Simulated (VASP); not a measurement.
# Sr3SbP in VASP: notebook

The runs below take Sr3SbP through single point, with PBEsol.

All numbers are computed with VASP 6.6.1; they aren't measurements. Logs are shortened: lines on timing, memory, paths and dates and some standing lists are left out, and cuts for length are marked.

### 1 The cell of the first run

The structure is cubic, space group Pm-3m (No. 221). Conventional cell: a = 5.568 Å, b = 5.568 Å, c = 5.568 Å, α = 90.00°, β = 90.00°, γ = 90.00°. Sr (site symmetry 4/mmm) has 2 P at 2.78 Å within 3.7 Å. Within 5.2 Å of Sb (site symmetry m-3m) lie 12 Sr at 3.94 Å and 8 P at 4.82 Å. P (site symmetry m-3m) has 6 Sr at 2.78 Å within 3.7 Å.

### 2 Single point, PBEsol (strain -0.030 along x and y, -0.030 along z)

Contents of INCAR:

```
PREC = Accurate
ENCUT = 520
EDIFF = 1E-7
ISMEAR = 0
SIGMA = 0.03
LREAL = False
LASPH = True
NELM = 100
ALGO = Normal
ISIF = 2
LWAVE = False
LCHARG = True
GGA = PS
LELF = True
LVHAR = True
NBANDS = 28
```

Contents of KPOINTS:

```
Automatic mesh
0
Gamma
  6 6 6
```

Contents of POSCAR:

```
Sr3SbP
1.0
    5.5678000000      0.0000000000      0.0000000000
    0.0000000000      5.5678000000      0.0000000000
    0.0000000000      0.0000000000      5.5678000000
Sr Sb P
3 1 1
Direct
    0.0000000000      0.5000000000      0.5000000000
    0.5000000000      0.0000000000      0.5000000000
    0.5000000000      0.5000000000      0.0000000000
    0.0000000000      0.0000000000      0.0000000000
    0.5000000000      0.5000000000      0.5000000000
```

Potentials or basis: VASP PAW PBE potentials, release 64 (Sr_sv, Sb, P).

Run with:

```console
> cat potpaw_PBE.64/Sr_sv/POTCAR potpaw_PBE.64/Sb/POTCAR potpaw_PBE.64/P/POTCAR > POTCAR
> mpirun -np 1 vasp_std > vasp.out
```

OUTCAR:

```text
PREC = Accurate
   ENCUT = 520
   EDIFF = 1E-7
   ISMEAR = 0
   LREAL = False
   LASPH = True
   NELM = 100
   ISIF = 2
   GGA = PS

 ion  position               nearest neighbor table
   1  0.000  0.500  0.500-   5 2.78   5 2.78   4 3.94   2 3.94   3 3.94   4 3.94   2 3.94   4 3.94
                             4 3.94   2 3.94   3 3.94   3 3.94   3 3.94   2 3.94
   2  0.500  0.000  0.500-   5 2.78   5 2.78   4 3.94   1 3.94   3 3.94   4 3.94   1 3.94   3 3.94
                             3 3.94   3 3.94   1 3.94   4 3.94   4 3.94   1 3.94
   3  0.500  0.500  0.000-   5 2.78   5 2.78   4 3.94   1 3.94   1 3.94   2 3.94   2 3.94   2 3.94
                             4 3.94   2 3.94   1 3.94   4 3.94   1 3.94   4 3.94
   4  0.000  0.000  0.000-   1 3.94   2 3.94   3 3.94   1 3.94   2 3.94   1 3.94   3 3.94   1 3.94
                             2 3.94   3 3.94   2 3.94   3 3.94
   5  0.500  0.500  0.500-   1 2.78   2 2.78   3 2.78   3 2.78   2 2.78   1 2.78

  LATTYP: Found a simple cubic cell.
 ALAT       =     5.5678000000

  Lattice vectors:

 A1 = (   5.5678000000,   0.0000000000,   0.0000000000)
 A2 = (   0.0000000000,   5.5678000000,   0.0000000000)
 A3 = (   0.0000000000,   0.0000000000,   5.5678000000)

Analysis of symmetry for initial positions (statically):
=====================================================================
 Subroutine PRICEL returns:
 Original cell was already a primitive cell.

 Routine SETGRP: Setting up the symmetry group for a
 simple cubic supercell.

 Subroutine GETGRP returns: Found 48 space group operations
 (whereof 48 operations were pure point group operations)
 out of a pool of 48 trial point group operations.

The static configuration has the point symmetry O_h .

Analysis of symmetry for dynamics (positions and initial velocities):
=====================================================================
 Subroutine PRICEL returns:
 Original cell was already a primitive cell.

 Routine SETGRP: Setting up the symmetry group for a
 simple cubic supercell.

 Subroutine GETGRP returns: Found 48 space group operations
 (whereof 48 operations were pure point group operations)
 out of a pool of 48 trial point group operations.

The dynamic configuration has the point symmetry O_h .

 Subroutine INISYM returns: Found 48 space group operations
 (whereof 48 operations are pure point group operations),
 and found     1 'primitive' translations

----------------------------------------------------------------------------------------

                                     Primitive cell

  volume of cell :     172.6040

  direct lattice vectors                    reciprocal lattice vectors
     5.567800000  0.000000000  0.000000000     0.179604152  0.000000000  0.000000000
     0.000000000  5.567800000  0.000000000     0.000000000  0.179604152  0.000000000
     0.000000000  0.000000000  5.567800000     0.000000000  0.000000000  0.179604152

  length of vectors
     5.567800000  5.567800000  5.567800000     0.179604152  0.179604152  0.179604152

  position of ions in fractional coordinates (direct lattice)
     0.000000000  0.500000000  0.500000000
     0.500000000  0.000000000  0.500000000
     0.500000000  0.500000000  0.000000000
     0.000000000  0.000000000  0.000000000
     0.500000000  0.500000000  0.500000000

  ion indices of the primitive-cell ions
   primitive index   ion index
                 1           1
                 2           2
                 3           3
                 4           4
                 5           5

----------------------------------------------------------------------------------------

 KPOINTS: Automatic mesh

Automatic generation of k-mesh.
 Grid dimensions read from file:
 generate k-points for:    6    6    6

 Generating k-lattice:

  Cartesian coordinates                     Fractional coordinates (reciprocal lattice)
     0.029934025  0.000000000  0.000000000     0.166666667  0.000000000  0.000000000
     0.000000000  0.029934025  0.000000000     0.000000000  0.166666667  0.000000000
     0.000000000  0.000000000  0.029934025     0.000000000  0.000000000  0.166666667

  Length of vectors
     0.029934025  0.029934025  0.029934025

  Shift w.r.t. Gamma in fractional coordinates (k-lattice)
     0.000000000  0.000000000  0.000000000

 Subroutine IBZKPT returns following result:
 ===========================================

 Found     20 irreducible k-points:

 Following reciprocal coordinates:
            Coordinates               Weight
  0.000000  0.000000  0.000000      1.000000
  0.166667  0.000000  0.000000      6.000000
  0.333333  0.000000  0.000000      6.000000
  0.500000  0.000000  0.000000      3.000000
  0.166667  0.166667  0.000000     12.000000
  0.333333  0.166667  0.000000     24.000000
[... 12 lines left out ...]
  0.500000  0.500000  0.333333      6.000000
  0.500000  0.500000  0.500000      1.000000
   k-points           NKPTS =     20   k-points in BZ     NKDIM =     20   number of bands    NBANDS=     28
   number of dos      NEDOS =    301   number of ions     NIONS =      5
   total plane-waves  NPLWV =  74088
   dimension x,y,z NGX =    42 NGY =   42 NGZ =   42
   dimension x,y,z NGXF=    84 NGYF=   84 NGZF=   84
   ions per type =               3   1   1
   NGX,Y,Z   is equivalent  to a cutoff of  12.54, 12.54, 12.54 a.u.
   NGXF,Y,Z  is equivalent  to a cutoff of  25.08, 25.08, 25.08 a.u.
 SYSTEM =  unknown system
   PREC   = accura    normal or accurate (medium, high low for compatibility)
   ISTART =      0    job   : 0-new  1-cont  2-samecut
   ICHARG =      2    charge: 1-file 2-atom 10-const
   ISPIN  =      1    spin polarized calculation?
   LNONCOLLINEAR =      F non collinear calculations
   LSORBIT =      F    spin-orbit coupling
   LASPH  =      T    aspherical Exc in radial PAW
   ENCUT  =  520.0 eV  38.22 Ry    6.18 a.u.  10.35 10.35 10.35*2*pi/ulx,y,z
   NELM   =    100;   NELMIN=  2; NELMDL= -5     # of ELM steps
   EDIFF  = 0.1E-06   stopping-criterion for ELM
   LREAL  =      F    real-space projection
   EDIFFG = 0.1E-05   stopping-criterion for IOM
   NSW    =      0    number of steps for IOM
   IBRION =     -1    ionic relax: 0-MD 1-quasi-New 2-CG
   NFREE  =      0    steps in history (QN), initial steepest desc. (CG)
   ISIF   =      2    stress and relaxation
   ISYM   =      2    0-nonsym 1-usesym 2-fastsym
   POTIM  = 0.5000    time-step for ionic-motion
   TEBEG  =    0.0;   TEEND  =   0.0 temperature during run
   PSTRESS=    0.0 pullay stress
   NELECT =      40.0000    total number of electrons
   NUPDOWN=      -1.0000    fix difference up-down
   EMIN   =  10.00;   EMAX   =-10.00  energy-range for DOS
   EFERMI =   0.00;   METHOD = LEGACY
   ISMEAR =     0;   SIGMA  =   0.03  broadening in eV -4-tet -1-fermi 0-gaus
   EFERMI_NEDOS =   21; number of points for ismear=-14 and -15
   IALGO  =     38    algorithm
   IMIX   =      4    mixing-type and parameters
     AMIX     =   0.40;   BMIX     =  1.00
     AMIX_MAG =   1.60;   BMIX_MAG =  1.00
  volume/ion in A,a.u.               =      34.52       232.96
  Fermi-wavevector in a.u.,A,eV,Ry     =   1.005567  1.900247 13.757747  1.011166
  Thomas-Fermi vector in A             =   2.138255
   LORBIT       =      0    0 simple, 1 ext, 2 COOP (PROOUT), +10 PAW based schemes
   GGA     = PS    functional components
   LHFCALC =     F    Hartree Fock is set to
   AEXX    =    0.0000 exact exchange contribution
   IVDW    =     0    specifies the selected vdW correction
   LEPSILON=     F    determine dielectric tensor
   LRPA    =     F    only Hartree local field effects (RPA)
 non-spin polarized calculation
 Gauss-broadening in eV      SIGMA  =   0.03
  energy-cutoff  :      520.00
  volume of cell :      172.60
 maximum number of plane-waves:      4697
 NGX is ok and might be reduce to    42
   NGX = 21   NGY = 21   NGZ = 21

 number of electron      40.0000001 magnetization

 Free energy of the ion-electron system (eV)
  ---------------------------------------------------
  ext. energy  EPLUGINS =         0.00000000
  ---------------------------------------------------
  free energy    TOTEN  =       -20.38370167 eV

  energy without entropy =      -20.38370167  energy(sigma->0) =      -20.38370167

 E-fermi :   3.2515     XC(G=0):  -8.6456

 val. band max:        3.0278121324   @ k =   0.0000   0.0000   0.0000
 cond. band min:       3.4784322712   @ k =   0.0000   0.0000   0.0000
 fundamental gap:      0.4506201388
 Fermi energy:         3.2515015925

 k-point     1 :       0.0000    0.0000    0.0000
  band No.  band energies     occupation
      1     -32.2811      2.00000
      2     -32.2328      2.00000
      3     -32.2328      2.00000
      4     -14.5448      2.00000
      5     -14.5448      2.00000
      6     -14.5448      2.00000
[... 20 lines left out ...]
     27       7.0600      0.00000
     28       7.0600      0.00000

 k-point     2 :       0.1667    0.0000    0.0000
  band No.  band energies     occupation
      1     -32.2782      2.00000
      2     -32.2356      2.00000
      3     -32.2328      2.00000
      4     -14.5318      2.00000
      5     -14.5318      2.00000
      6     -14.5303      2.00000
[... 20 lines left out ...]
     27       6.8115      0.00000
     28       7.2062      0.00000

 k-point     3 :       0.3333    0.0000    0.0000
  band No.  band energies     occupation
      1     -32.2708      2.00000
      2     -32.2428      2.00000
      3     -32.2327      2.00000
      4     -14.5003      2.00000
      5     -14.5003      2.00000
      6     -14.4852      2.00000
[... 20 lines left out ...]
     27       6.3442      0.00000
     28       7.3848      0.00000

 k-point     4 :       0.5000    0.0000    0.0000
  band No.  band energies     occupation
      1     -32.2649      2.00000
      2     -32.2485      2.00000
      3     -32.2327      2.00000
      4     -14.4795      2.00000
      5     -14.4795      2.00000
      6     -14.4114      2.00000
[... 454 lines left out ...]
     27       6.5115      0.00000
     28       7.1180      0.00000

 k-point    19 :       0.5000    0.5000    0.3333
  band No.  band energies     occupation
      1     -32.2484      2.00000
      2     -32.2483      2.00000
      3     -32.2483      2.00000
      4     -14.8113      2.00000
      5     -14.5055      2.00000
      6     -14.4866      2.00000
[... 20 lines left out ...]
     27       6.3246      0.00000
     28       7.2997      0.00000

 k-point    20 :       0.5000    0.5000    0.5000
  band No.  band energies     occupation
      1     -32.2483      2.00000
      2     -32.2483      2.00000
      3     -32.2483      2.00000
      4     -14.8513      2.00000
      5     -14.5048      2.00000
      6     -14.5048      2.00000
[... 20 lines left out ...]
     27       6.1924      0.00000
     28       7.6825      0.00000

------------------------ aborting loop because EDIFF is reached ----------------------------------------

  FORCE on cell =-STRESS in cart. coord.  units (eV):
  Direction    XX          YY          ZZ          XY          YZ          ZX
  --------------------------------------------------------------------------------------
  -------------------------------------------------------------------------------------
  Total        2.1438060      2.1438060      2.1438060      0.0000000     -0.0000000      0.0000000
  in kB       19.8996384     19.8996384     19.8996384      0.0000000     -0.0000000      0.0000000
  external PRESSURE =      19.8996384 kB  Pullay stress =       0.0000000 kB

 VOLUME and BASIS-vectors are now :
 -----------------------------------------------------------------------------
  energy-cutoff  :      520.00
  volume of cell :      172.60
      direct lattice vectors                 reciprocal lattice vectors
     5.567800000  0.000000000  0.000000000     0.179604152  0.000000000  0.000000000
     0.000000000  5.567800000  0.000000000     0.000000000  0.179604152  0.000000000
     0.000000000  0.000000000  5.567800000     0.000000000  0.000000000  0.179604152

 POSITION                                       TOTAL-FORCE (eV/Angst)
 -----------------------------------------------------------------------------------
      0.00000      2.78390      2.78390         0.000000      0.000000      0.000000
      2.78390      0.00000      2.78390         0.000000      0.000000      0.000000
      2.78390      2.78390      0.00000         0.000000      0.000000      0.000000
      0.00000      0.00000      0.00000         0.000000      0.000000      0.000000
      2.78390      2.78390      2.78390         0.000000      0.000000      0.000000
 -----------------------------------------------------------------------------------
    total drift:                                0.000000     -0.000000      0.000000

  FREE ENERGIE OF THE ION-ELECTRON SYSTEM (eV)
  ---------------------------------------------------
  free  energy   TOTEN  =       -20.3837016739 eV

  energy  without entropy=      -20.3837016739  energy(sigma->0) =      -20.38370167
```

Wall time 1.8 min (1 thread of Oxide Virtual Turin-like, shared host); peak memory 0.27 GiB.

Results:

```yaml
Free_energy: -20.3837 eV
Pressure: 2.0 GPa
Band_gap_on_the_k_mesh: 0.45 eV
```

Levels at points of the mesh, in eV from the valence-band top:
```
           k point  band 16  band 17  band 18  band 19  band 20  band 21  band 22  band 23  band 24  band 25
(0.00, 0.00, 0.00)    -1.16    -1.16     0.00     0.00     0.00     0.45     0.54     0.54     0.88     0.88
(0.50, 0.00, 0.00)    -2.30    -1.11    -1.11    -0.98    -0.98     1.22     1.57     1.59     2.78     2.86
(0.50, 0.50, 0.00)    -3.05    -1.40    -1.35    -1.35    -1.06     1.88     1.99     1.99     2.47     2.89
(0.50, 0.50, 0.50)    -3.03    -3.03    -1.34    -1.34    -1.34     1.96     1.96     1.96     2.72     3.16
```

Caveat: the cell differs from its parent crystal (strain -0.030 along x and y, -0.030 along z); semilocal functionals underestimate gaps, and a narrow one can read as zero; the PAW data sets were made with another functional, which shifts forces and pressure a little; spin-orbit coupling is left out, which moves the levels of the heavy elements.

(Part 1 of 3 ends here.)
